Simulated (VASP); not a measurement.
# ZrPbO3 (P4/mmm) in VASP: notebook

ZrPbO3 is run at these levels: PBEsol; tasks: single point.

Everything below comes from runs of VASP 6.6.1. Logs are shortened: lines on timing, memory, paths and dates and some standing lists are left out, and cuts for length are marked.

### Step 1. The cell of the first run

It takes space group P4/mmm (No. 123, tetragonal). Conventional cell: a = 4.258 Å, b = 4.258 Å, c = 3.917 Å, α = 90.00°, β = 90.00°, γ = 90.00°. Within 2.6 Å of Zr (site symmetry 4/mmm) lie 6 O at 1.96 to 2.13 Å. Within 4.0 Å of Pb (site symmetry 4/mmm) lie 12 O at 2.89 to 3.01 Å and 8 Zr at 3.59 Å and 2 Pb at 3.92 Å. Within 3.1 Å of O (site symmetry mmm) lie 2 Zr at 2.13 Å and 4 Pb at 2.89 Å and 8 O at 2.89 to 3.01 Å. O (site symmetry 4/mmm) has 2 Zr at 1.96 Å within 2.6 Å.

### Step 2. Single point, PBEsol

Input file INCAR:

```
SYSTEM = ZrPbO3
PREC     = Accurate       ! precision mode
ENCUT    = 520            ! plane-wave cutoff, eV
EDIFF    = 1E-6           ! SCF threshold, eV
ISMEAR   = 0              ! smearing method
SIGMA    = 0.05           ! smearing width, eV
LREAL    = .False.        ! projectors in reciprocal space
LASPH    = .True.         ! aspherical terms in the spheres
NELM     = 80             ! most SCF steps
ALGO     = Normal         ! electronic algorithm
ISIF     = 2              ! what is computed and relaxed
LWAVE    = .False.        ! write WAVECAR
LCHARG   = .False.        ! write CHGCAR
GGA      = PS             ! functional
NBANDS   = 30             ! bands
```

Input file KPOINTS:

```
Automatic mesh
0
Gamma
  8 8 8
  0 0 0
```

Input file POSCAR:

```
ZrPbO3
1.0
    4.2580040143      0.0000000000      0.0000000000
    0.0000000000      4.2580040143      0.0000000000
    0.0000000000      0.0000000000      3.9173636932
Zr Pb O
1 1 3
Direct
    0.0000000000      0.0000000000      0.0000000000
    0.5000000000      0.5000000000      0.5000000000
    0.5000000000      0.0000000000      0.0000000000
    0.0000000000      0.0000000000      0.5000000000
    0.0000000000      0.5000000000      0.0000000000
```

Potentials or basis: VASP PAW PBE potentials, release 64 (Zr_sv, Pb_d, O).

Command:

```
cat potpaw_PBE.64/Zr_sv/POTCAR potpaw_PBE.64/Pb_d/POTCAR potpaw_PBE.64/O/POTCAR > POTCAR
mpirun -np 1 vasp_std > vasp.out
```

OUTCAR:

```text
SYSTEM = ZrPbO3
   PREC = Accurate
   ENCUT = 520
   EDIFF = 1E-6
   ISMEAR = 0
   LREAL = .False.
   LASPH = .True.
   NELM = 80
   ISIF = 2
   GGA = PS

 ion  position               nearest neighbor table
   1  0.000  0.000  0.000-   4 1.96   4 1.96   5 2.13   3 2.13   5 2.13   3 2.13   2 3.59   2 3.59
                             2 3.59   2 3.59   2 3.59   2 3.59   2 3.59   2 3.59
   2  0.500  0.500  0.500-   3 2.89   5 2.89   3 2.89   5 2.89   3 2.89   3 2.89   5 2.89   5 2.89
                             4 3.01   4 3.01   4 3.01   4 3.01   1 3.59   1 3.59   1 3.59   1 3.59
   3  0.500  0.000  0.000-   1 2.13   1 2.13   2 2.89   2 2.89   2 2.89   2 2.89
   4  0.000  0.000  0.500-   1 1.96   1 1.96   2 3.01   2 3.01   2 3.01   2 3.01
   5  0.000  0.500  0.000-   1 2.13   1 2.13   2 2.89   2 2.89   2 2.89   2 2.89

  LATTYP: Found a simple tetragonal cell.
 ALAT       =     4.2580040143
 C/A-ratio  =     0.9200000000

  Lattice vectors:

 A1 = (   4.2580040143,   0.0000000000,   0.0000000000)
 A2 = (   0.0000000000,   4.2580040143,   0.0000000000)
 A3 = (   0.0000000000,   0.0000000000,   3.9173636932)

Analysis of symmetry for initial positions (statically):
=====================================================================
 Subroutine PRICEL returns:
 Original cell was already a primitive cell.

 Routine SETGRP: Setting up the symmetry group for a
 simple tetragonal supercell.

 Subroutine GETGRP returns: Found 16 space group operations
 (whereof 16 operations were pure point group operations)
 out of a pool of 16 trial point group operations.

The static configuration has the point symmetry D_4h.

Analysis of symmetry for dynamics (positions and initial velocities):
=====================================================================
 Subroutine PRICEL returns:
 Original cell was already a primitive cell.

 Routine SETGRP: Setting up the symmetry group for a
 simple tetragonal supercell.

 Subroutine GETGRP returns: Found 16 space group operations
 (whereof 16 operations were pure point group operations)
 out of a pool of 16 trial point group operations.

The dynamic configuration has the point symmetry D_4h.

 Subroutine INISYM returns: Found 16 space group operations
 (whereof 16 operations are pure point group operations),
 and found     1 'primitive' translations

----------------------------------------------------------------------------------------

                                     Primitive cell

  volume of cell :      71.0241

  direct lattice vectors                    reciprocal lattice vectors
     4.258004014  0.000000000  0.000000000     0.234851822  0.000000000  0.000000000
     0.000000000  4.258004014  0.000000000     0.000000000  0.234851822  0.000000000
     0.000000000  0.000000000  3.917363693     0.000000000  0.000000000  0.255273719

  length of vectors
     4.258004014  4.258004014  3.917363693     0.234851822  0.234851822  0.255273719

  position of ions in fractional coordinates (direct lattice)
     0.000000000  0.000000000  0.000000000
     0.500000000  0.500000000  0.500000000
     0.500000000  0.000000000  0.000000000
     0.000000000  0.000000000  0.500000000
     0.000000000  0.500000000  0.000000000

  ion indices of the primitive-cell ions
   primitive index   ion index
                 1           1
                 2           2
                 3           3
                 4           4
                 5           5

----------------------------------------------------------------------------------------

 KPOINTS: Automatic mesh

Automatic generation of k-mesh.
 Grid dimensions read from file:
 generate k-points for:    8    8    8

 Generating k-lattice:

  Cartesian coordinates                     Fractional coordinates (reciprocal lattice)
     0.029356478  0.000000000  0.000000000     0.125000000  0.000000000  0.000000000
     0.000000000  0.029356478  0.000000000     0.000000000  0.125000000  0.000000000
     0.000000000  0.000000000  0.031909215     0.000000000  0.000000000  0.125000000

  Length of vectors
     0.029356478  0.029356478  0.031909215

  Shift w.r.t. Gamma in fractional coordinates (k-lattice)
     0.000000000  0.000000000  0.000000000

 Subroutine IBZKPT returns following result:
 ===========================================

 Found     75 irreducible k-points:

 Following reciprocal coordinates:
            Coordinates               Weight
  0.000000  0.000000  0.000000      1.000000
  0.125000  0.000000  0.000000      4.000000
  0.250000  0.000000  0.000000      4.000000
  0.375000  0.000000  0.000000      4.000000
  0.500000  0.000000  0.000000      2.000000
  0.125000  0.125000  0.000000      4.000000
[... 16 lines left out ...]
  0.375000  0.125000  0.125000     16.000000
  0.500000  0.125000  0.125000      8.000000
 [... further k-points ...]
   k-points           NKPTS =     75   k-points in BZ     NKDIM =     75   number of bands    NBANDS=     30
   number of dos      NEDOS =    301   number of ions     NIONS =      5
   total plane-waves  NPLWV =  30720
   dimension x,y,z NGX =    32 NGY =   32 NGZ =   30
   dimension x,y,z NGXF=    64 NGYF=   64 NGZF=   60
   ions per type =               1   1   3
   NGX,Y,Z   is equivalent  to a cutoff of  12.49, 12.49, 12.73 a.u.
   NGXF,Y,Z  is equivalent  to a cutoff of  24.99, 24.99, 25.46 a.u.
 SYSTEM =  ZrPbO3
   PREC   = accura    normal or accurate (medium, high low for compatibility)
   ISTART =      0    job   : 0-new  1-cont  2-samecut
   ICHARG =      2    charge: 1-file 2-atom 10-const
   ISPIN  =      1    spin polarized calculation?
   LNONCOLLINEAR =      F non collinear calculations
   LSORBIT =      F    spin-orbit coupling
   LASPH  =      T    aspherical Exc in radial PAW
   ENCUT  =  520.0 eV  38.22 Ry    6.18 a.u.   7.92  7.92  7.28*2*pi/ulx,y,z
   NELM   =     80;   NELMIN=  2; NELMDL= -5     # of ELM steps
   EDIFF  = 0.1E-05   stopping-criterion for ELM
   LREAL  =      F    real-space projection
   EDIFFG = 0.1E-04   stopping-criterion for IOM
   NSW    =      0    number of steps for IOM
   IBRION =     -1    ionic relax: 0-MD 1-quasi-New 2-CG
   NFREE  =      0    steps in history (QN), initial steepest desc. (CG)
   ISIF   =      2    stress and relaxation
   ISYM   =      2    0-nonsym 1-usesym 2-fastsym
   POTIM  = 0.5000    time-step for ionic-motion
   TEBEG  =    0.0;   TEEND  =   0.0 temperature during run
   PSTRESS=    0.0 pullay stress
   NELECT =      44.0000    total number of electrons
   NUPDOWN=      -1.0000    fix difference up-down
   EMIN   =  10.00;   EMAX   =-10.00  energy-range for DOS
   EFERMI =   0.00;   METHOD = LEGACY
   ISMEAR =     0;   SIGMA  =   0.05  broadening in eV -4-tet -1-fermi 0-gaus
   EFERMI_NEDOS =   21; number of points for ismear=-14 and -15
   IALGO  =     38    algorithm
   IMIX   =      4    mixing-type and parameters
     AMIX     =   0.40;   BMIX     =  1.00
     AMIX_MAG =   1.60;   BMIX_MAG =  1.00
  volume/ion in A,a.u.               =      14.20        95.86
  Fermi-wavevector in a.u.,A,eV,Ry     =   1.395587  2.637278 26.499581  1.947664
  Thomas-Fermi vector in A             =   2.519025
   LORBIT       =      0    0 simple, 1 ext, 2 COOP (PROOUT), +10 PAW based schemes
   GGA     = PS    functional components
   LHFCALC =     F    Hartree Fock is set to
   AEXX    =    0.0000 exact exchange contribution
   IVDW    =     0    specifies the selected vdW correction
   LEPSILON=     F    determine dielectric tensor
   LRPA    =     F    only Hartree local field effects (RPA)
 non-spin polarized calculation
 Gauss-broadening in eV      SIGMA  =   0.05
  energy-cutoff  :      520.00
  volume of cell :       71.02
 maximum number of plane-waves:      1940
 NGX is ok and might be reduce to    32
   NGX = 15   NGY = 15   NGZ = 15

 number of electron      43.9999989 magnetization

 Free energy of the ion-electron system (eV)
  ---------------------------------------------------
  ext. energy  EPLUGINS =         0.00000000
  ---------------------------------------------------
  free energy    TOTEN  =       -40.82527115 eV

  energy without entropy =      -40.82527115  energy(sigma->0) =      -40.82527115

 E-fermi :   5.8301     XC(G=0): -11.2756

 val. band max:        5.5643192166   @ k =   0.0000   0.0000   0.5000
 cond. band min:       7.3479668925   @ k =   0.0000   0.0000   0.5000
 fundamental gap:      1.7836476759
 Fermi energy:         5.8300972697

 k-point     1 :       0.0000    0.0000    0.0000
  band No.  band energies     occupation
      1     -41.3090      2.00000
      2     -19.7031      2.00000
      3     -19.5090      2.00000
      4     -19.5090      2.00000
      5     -11.4478      2.00000
      6     -10.9574      2.00000
[... 22 lines left out ...]
     29      12.4954      0.00000
     30      13.5282      0.00000

 k-point     2 :       0.1250    0.0000    0.0000
  band No.  band energies     occupation
      1     -41.3086      2.00000
      2     -19.7024      2.00000
      3     -19.5434      2.00000
      4     -19.5083      2.00000
      5     -11.4160      2.00000
      6     -10.9073      2.00000
[... 22 lines left out ...]
     29      12.8503      0.00000
     30      13.7761      0.00000

 k-point     3 :       0.2500    0.0000    0.0000
  band No.  band energies     occupation
      1     -41.3077      2.00000
      2     -19.7007      2.00000
      3     -19.6241      2.00000
      4     -19.5065      2.00000
      5     -11.3553      2.00000
      6     -10.8216      2.00000
[... 22 lines left out ...]
     29      13.1719      0.00000
     30      14.6328      0.00000

 k-point     4 :       0.3750    0.0000    0.0000
  band No.  band energies     occupation
      1     -41.3067      2.00000
      2     -19.7019      2.00000
      3     -19.6990      2.00000
      4     -19.5048      2.00000
      5     -11.3068      2.00000
      6     -10.7361      2.00000
[... 616 lines left out ...]
     29      13.8140      0.00000
     30      15.1043      0.00000

 k-point    23 :       0.3750    0.1250    0.1250
  band No.  band energies     occupation
      1     -41.3049      2.00000
      2     -19.7821      2.00000
      3     -19.6978      2.00000
      4     -19.5362      2.00000
      5     -11.0690      2.00000
      6     -10.6668      2.00000
[... 22 lines left out ...]
     29      13.9656      0.00000
     30      15.9528      0.00000

 k-point    24 :       0.5000    0.1250    0.1250
  band No.  band energies     occupation
      1     -41.3045      2.00000
      2     -19.7813      2.00000
      3     -19.7291      2.00000
      4     -19.5354      2.00000
      5     -11.0555      2.00000
      6     -10.6438      2.00000
[... 22 lines left out ...]
     29      13.9913      0.00000
     30      16.3030      0.00000

 [... further k-points ...]

------------------------ aborting loop because EDIFF is reached ----------------------------------------

  FORCE on cell =-STRESS in cart. coord.  units (eV):
  Direction    XX          YY          ZZ          XY          YZ          ZX
  --------------------------------------------------------------------------------------
  -------------------------------------------------------------------------------------
  Total       -2.4412825     -2.4412825      7.8459981      0.0000000      0.0000000      0.0000000
  in kB      -55.0709535    -55.0709535    176.9916409      0.0000000      0.0000000      0.0000000
  external PRESSURE =      22.2832446 kB  Pullay stress =       0.0000000 kB

 VOLUME and BASIS-vectors are now :
 -----------------------------------------------------------------------------
  energy-cutoff  :      520.00
  volume of cell :       71.02
      direct lattice vectors                 reciprocal lattice vectors
     4.258004014  0.000000000  0.000000000     0.234851822  0.000000000  0.000000000
     0.000000000  4.258004014  0.000000000     0.000000000  0.234851822  0.000000000
     0.000000000  0.000000000  3.917363693     0.000000000  0.000000000  0.255273719

 POSITION                                       TOTAL-FORCE (eV/Angst)
 -----------------------------------------------------------------------------------
      0.00000      0.00000      0.00000         0.000000      0.000000      0.000000
      2.12900      2.12900      1.95868         0.000000      0.000000      0.000000
      2.12900      0.00000      0.00000         0.000000      0.000000      0.000000
      0.00000      0.00000      1.95868         0.000000      0.000000      0.000000
      0.00000      2.12900      0.00000         0.000000      0.000000      0.000000
 -----------------------------------------------------------------------------------
    total drift:                                0.000000      0.000000     -0.000000

  FREE ENERGIE OF THE ION-ELECTRON SYSTEM (eV)
  ---------------------------------------------------
  free  energy   TOTEN  =       -40.8252711504 eV

  energy  without entropy=      -40.8252711504  energy(sigma->0) =      -40.82527115
```

It took 3.9 min on 1 thread of Oxide Virtual Turin-like, shared host; peak memory 0.25 GiB.

What came out:

```
Free energy            : -40.8253 eV
Pressure               : 2.2 GPa
Band gap on the k mesh : 1.78 eV
```

Levels at points of the mesh, in eV from the valence-band top:
```tsv
k point	band 20	band 21	band 22	band 23	band 24	band 25
(0.00, 0.00, 0.00)	-0.65	-0.65	-0.22	3.40	3.62	3.62
(0.50, 0.00, 0.00)	-0.70	-0.27	-0.25	2.32	3.65	4.71
(0.50, 0.50, 0.00)	-1.21	-0.45	-0.30	3.98	3.98	4.70
(0.00, 0.00, 0.50)	-0.70	-0.70	0.00	1.78	3.51	4.85
(0.50, 0.00, 0.50)	-2.14	-1.07	-0.10	3.93	4.09	4.63
(0.50, 0.50, 0.50)	-0.33	-0.24	-0.24	5.34	5.61	5.61
```

Caveat: the stress differs along the axes, from -6 to 18 GPa; the PAW data sets were made with another functional, which shifts forces and pressure a little; spin-orbit coupling is left out, which moves the levels of the heavy elements. A k mesh can miss the band edges.

### Step 3. Single point, PBEsol

Input file INCAR:

```
ALGO = Normal ; EDIFF = 1E-6
ENCUT = 520 ; GGA = PS
ISIF = 2 ; ISMEAR = 0
LASPH = T ; LCHARG = F
LREAL = F ; LWAVE = F
NBANDS = 30 ; NELM = 60
PREC = Accurate ; SIGMA = 0.05
```

Input file KPOINTS:

```
k-points
0
Gamma
  8 8 8
```

Changes to POSCAR since step 2:

```diff
@@ -2,5 +2,5 @@
 1.0
-    4.2580040143      0.0000000000      0.0000000000
-    0.0000000000      4.2580040143      0.0000000000
-    0.0000000000      0.0000000000      3.9173636932
+    4.0117862044      0.0000000000      0.0000000000
+    0.0000000000      4.0117862044      0.0000000000
+    0.0000000000      0.0000000000      4.4129648249
 Zr Pb O
```

Potentials or basis: VASP PAW PBE potentials, release 64 (Zr_sv, Pb_d, O).

Command:

```
cat potpaw_PBE.64/Zr_sv/POTCAR potpaw_PBE.64/Pb_d/POTCAR potpaw_PBE.64/O/POTCAR > POTCAR
mpirun -np 1 vasp_std > vasp.out
```

Wall time 4.1 min (1 thread of Oxide Virtual Turin-like, shared host); peak memory 0.25 GiB.

Results (log left out):

* Free energy: -40.8042 eV
* Pressure: 2.7 GPa
* Band gap on the k mesh: 1.95 eV (least direct gap 1.98 eV)

Stress tensor (GPa, compression positive):
```
  9.35   0.00   0.00
  0.00   9.35   0.00
  0.00   0.00 -10.63
```

Levels at points of the mesh, in eV from the valence-band top:
| k point | band 20 | band 21 | band 22 | band 23 | band 24 | band 25 |
| --- | --- | --- | --- | --- | --- | --- |
| (0.00, 0.00, 0.00) | -0.75 | -0.38 | -0.38 | 3.48 | 3.48 | 3.70 |
| (0.50, 0.00, 0.00) | -0.80 | -0.45 | -0.02 | 1.95 | 3.55 | 4.68 |
| (0.50, 0.50, 0.00) | -2.43 | -1.26 | 0.00 | 3.65 | 4.58 | 4.58 |
| (0.00, 0.00, 0.50) | -0.51 | -0.42 | -0.42 | 2.48 | 3.71 | 4.69 |
| (0.50, 0.00, 0.50) | -1.64 | -0.66 | -0.19 | 3.84 | 4.22 | 4.46 |
| (0.50, 0.50, 0.50) | -0.45 | -0.45 | -0.02 | 5.47 | 5.54 | 5.54 |

Caveat: the stress differs along the axes, from -11 to 9 GPa; the PAW data sets were made with another functional, which shifts forces and pressure a little; spin-orbit coupling is left out, which moves the levels of the heavy elements. A k mesh can miss the band edges.

(Part 1 of 2 ends here.)
